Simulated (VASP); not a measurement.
# Li2O: Li into a neighbouring Li vacancy, part 5 of 5

How hard is this move in Li2O: Li into a neighbouring Li vacancy? Both ends are relaxed first, then a band of images between them. The start is a computed cell from the Materials Project.

VASP 6.6.1; PBEsol; plane waves and PAW (O, Li).

So far. Step 3 (Relax the start): The run ended after 11 ionic steps, 1.138 eV below its first step, once the forces on the free atoms met EDIFFG = -0.05. Step 4 (Relax the end): The run ended after 12 ionic steps, 1.254 eV below its first step, once the forces on the free atoms met EDIFFG = -0.05.

### Step 5. Nudged elastic band (continued)

Parts of OUTCAR (step 5):

```text
NELECT = 96

 ion  position               nearest neighbor table
   1  0.997  0.997  0.995-  33 1.91  29 1.92  32 1.93  35 1.93  14 1.95  15 1.99  18 1.99
   2  0.993  0.993  0.346-  27 1.94  30 1.94  33 1.95  16 1.95  19 1.95  13 1.96  34 1.97
   3  0.001  0.001  0.666-  13 1.96  14 1.98  35 1.99  34 1.99  28 2.01  31 2.01  20 2.03  17 2.03

  tangential force (eV/A)        -0.412263
  left and right image   0.514484  0.512889 A

  tangential force (eV/A)        -0.409922
  left and right image   0.516500  0.514754 A

 E-fermi :   1.0966

 k-point     1 :       0.0000    0.0000    0.0000
  band No.  band energies     occupation
    ...
     44       0.4617      2.00000
     45       0.5512      2.00000
     46       0.7419      2.00000
     47       0.7912      2.00000
     48       0.8239      2.00000
     49       5.7780      0.00000
     50       5.9003      0.00000
     51       6.5594      0.00000
     52       6.6467      0.00000
     53       6.6709      0.00000
    ...

 POSITION                                       TOTAL-FORCE (eV/Angst)
 -----------------------------------------------------------------------------------
     11.42811     11.42599      9.15565         0.002816      0.004020     -0.028770
      6.97406      6.97219      9.11289         0.002213      0.002296     -0.010121
      4.59439      4.59256      0.00830        -0.004300     -0.005043     -0.025952
      9.26663     11.41029      6.89435        -0.021320      0.011524      0.011403
      4.58458      2.29592      2.30856         0.001941      0.007321     -0.015587
      6.90348      4.61756      2.26686        -0.005618      0.004543     -0.011475
     11.41236      9.26442      6.89438         0.012682     -0.020732      0.011530
      2.29775      4.58227      2.30837         0.007866      0.003257     -0.014401
      4.61928      6.90171      2.26679         0.004643     -0.006247     -0.011087
      2.33666      2.33451      4.54422        -0.020560     -0.020228     -0.038695
      4.59373      4.59208      4.57484        -0.006284     -0.007688     -0.003859
      6.86131      6.85926      4.59700         0.025231      0.026093     -0.045320
      3.45644      3.45423      1.11490         0.004520      0.005397     -0.023975
      5.74299      5.74122      1.13467        -0.001223     -0.000945     -0.029998
      3.42154      1.10964      3.45147         0.039574     -0.000561     -0.036671
      5.77634      3.44946      3.42298        -0.010432      0.012760     -0.000121
      8.06073      5.77863      3.46660        -0.009888     -0.019213     -0.029326
      1.11143      3.41936      3.45167         0.000457      0.039880     -0.037768
      3.45100      5.77457      3.42294         0.015294     -0.011195     -0.000737
      5.78039      8.05879      3.46677        -0.019199     -0.009705     -0.029731
      3.45344      3.45113      5.73732        -0.011603     -0.011048     -0.010287
      5.68273      5.68082      5.82336        -0.016441     -0.016734      0.005820
      8.08605      8.08351      5.53143         0.016559      0.017833      0.031749
      3.44941      3.44736      3.43167        -0.008918     -0.009059     -0.010447
[...]
-----------------------------------------------------------------------------------
    total drift:                               -0.004045     -0.007155     -0.010222

  FREE ENERGIE OF THE ION-ELECTRON SYSTEM (eV)
  ---------------------------------------------------
  free  energy   TOTEN  =      -170.4276227307 eV

  energy  without entropy=     -170.4276227307  energy(sigma->0) =     -170.42762273

  tangential force (eV/A)        -0.405636
  left and right image   0.520787  0.518747 A

[... 6 parts as in an earlier step ...]

[... 7 further parts left out ...]
```

Images along the path:

| image | path (A) | energy (eV) | Li26: x, y, z (Å) |
| --- | --- | --- | --- |
| 0 | 0.000 | 0.0000 | 8.051, 8.052, 3.211 |
| 1 | 0.521 | 0.1354 | 8.058, 8.056, 2.773 |
| 2 | 1.040 | 0.2760 | 8.047, 8.044, 2.295 |
| 3 | 1.558 | 0.1364 | 8.035, 8.032, 1.817 |
| 4 | 2.078 | -0.0017 | 8.039, 8.036, 1.380 |

This step gave:

* electronic cycles: 54
* path length (all atoms, rigid shifts included): 2.078 Å
* barrier: 0.2760 eV
* barrier in the reverse direction: 0.2777 eV
* barrier from a spline through the images: 0.2760 eV
* reaction energy: -0.001684 eV

What the program prints for this run, and its count of cycles, belong to image 1; the force that counts for the threshold is the band's, across the path.

### Step 6. Results

* hop: Li into a neighbouring Li vacancy
* barrier: 0.276 eV
* barrier in the reverse direction: 0.278 eV
* barrier from a spline through the images: 0.276 eV
* reaction energy: -0.00168 eV
* path length (all atoms, rigid shifts included): 2.08 Å

What this shows: The barrier is 0.28 eV forwards and 0.28 eV backwards. With an attempt frequency of 10¹³ per second, taken as a typical value, this barrier gives about 10^8 hops a second at 300 K. Both ends are alike and an image sits at the midpoint, which is the saddle if the path is symmetric. The band met its force threshold after 9 steps. Cell and mesh are small and were not tested. The band started on a straight line, so other routes may lie lower.

Wall times in the study that this comes from, which may hold more runs than are used here (VASP, PBEsol), all on 6 MPI ranks of AMD EPYC 7571, shared host:

| run | formula | atoms | charge | k-mesh | cutoff | runs | wall time |
| --- | --- | --- | --- | --- | --- | --- | --- |
| cell relaxation | Li2O | 3 | 0 | 7×7×7 | 520 eV | 1 | 9 s |
| relaxation of atoms | Li23O12 | 35 | -1 | 2×2×2 | 400 eV | 2 | 5.3 to 5.9 min each |
| nudged elastic band | Li23O12 | 35 | -1 | 2×2×2 | 400 eV | 1 | 4.6 min |

[Lines on the potential files, build, host, timing and source positions are cut from VASP's logs without a mark.]

[Logs are printed without paths, hosts, clocks, repeated set-up lines and the standing remarks that a program may print on its own settings, such as how far it seeks lower states.]

[Hosts, paths, dates, database ids (printed as entryN), source tags and the programs' standing remarks are cut or masked in the printed files.]

[Runs that stopped without an error message from VASP are left out.]
